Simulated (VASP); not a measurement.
# PbTe: optical spectrum of independent particles against functional and spin-orbit coupling

PbTe, Fm-3m (no. 225), 2 atoms in the cell.

| Functional | Spin-orbit coupling | Setting moved in this group | Its value here | ε at zero frequency, electronic | Refractive index at 633 nm | Refractive index at 1064 nm | Peak of the loss function (eV) | Direct gap on the mesh (eV) | Time (s) |
|---|---|---|---|---|---|---|---|---|---|
| PBE | no | xc | PBE | 29.92 | 7.32 | 6.98 | 15.6 | 0.74 | 5.6 |
| LDA | no | xc | LDA | 33.27 | 6.24 | 7.52 | 15.5 | 0.64 | 4.2 |
| PBEsol | no | xc | PBEsol | 31.77 | 7.26 | 7.32 | 15.6 | 0.67 | 5.2 |
| r2SCAN | no | xc | r2SCAN | 23.97 | 7.89 | 5.78 | 16.4 | 1.02 | 31 |
| TB-mBJ | no | xc | TB-mBJ | 21.44 | 7.50 | 5.39 | 15.7 | 1.12 | 19 |
| RPBE | no | xc | RPBE | 28.26 | 6.90 | 6.66 | 15.6 | 0.80 | 5.2 |
| PBE | yes | soc | yes | 2715.00 | 4.35 | 4.32 | 16.1 | 0.03 | 19 |
| TB-mBJ | yes | soc | yes | 82.31 | 6.54 | 6.93 | 16.3 | 0.28 | 77 |

Limits: in 6 of the 8 rows: spin-orbit coupling is left out; with these heavy atoms it splits the band edges and lowers gap and onset; The 8×8×8 mesh is coarse for a spectrum: peaks stand apart that a denser mesh merges, and ε at zero frequency can be far too high in small-gap crystals.

## Input of the first row

INCAR:
```
SYSTEM = TePb
PREC     = Accurate       ! precision mode
ENCUT    = 280            ! plane-wave cutoff, eV
ISMEAR   = 0              ! smearing method
SIGMA    = 0.02           ! smearing width, eV
EDIFF    = 1E-7           ! SCF threshold, eV
LASPH    = .True.         ! aspherical terms in the spheres
KPAR     = 4            
LWAVE    = .True.         ! write WAVECAR
LCHARG   = .False.        ! write CHGCAR
LOPTICS  = .True.         ! frequency-dependent dielectric function
ALGO     = Normal         ! electronic algorithm
NBANDS   = 26             ! bands
NEDOS    = 2000           ! points of the DOS
CSHIFT   = 0.1          
GGA      = PE             ! functional
```

KPOINTS:
```
k-points
0
Gamma
  8 8 8
```

POSCAR:
```
TePb
1.0
    0.0000000000      3.2310000000      3.2310000000
    3.2310000000      0.0000000000      3.2310000000
    3.2310000000      3.2310000000      0.0000000000
Pb Te
1 1
Direct
    0.0000000000      0.0000000000      0.0000000000
    0.5000000000      0.5000000000      0.5000000000
```

Commands:
```
cat potpaw_PBE.64/Pb_d/POTCAR potpaw_PBE.64/Te/POTCAR > POTCAR
mpirun -np 4 vasp_std > vasp.out
```

INCAR of row 7 against that of the first:
```
- NBANDS = 26
+ NBANDS = 52
+ LSORBIT = .True.
+ MAGMOM = 6*0
+ GGA_COMPAT = .False.
```

VASP 6.6.1 took 5.6 s on 4 cores (Intel Xeon 6975P-C (Granite Rapids)), a shared host.
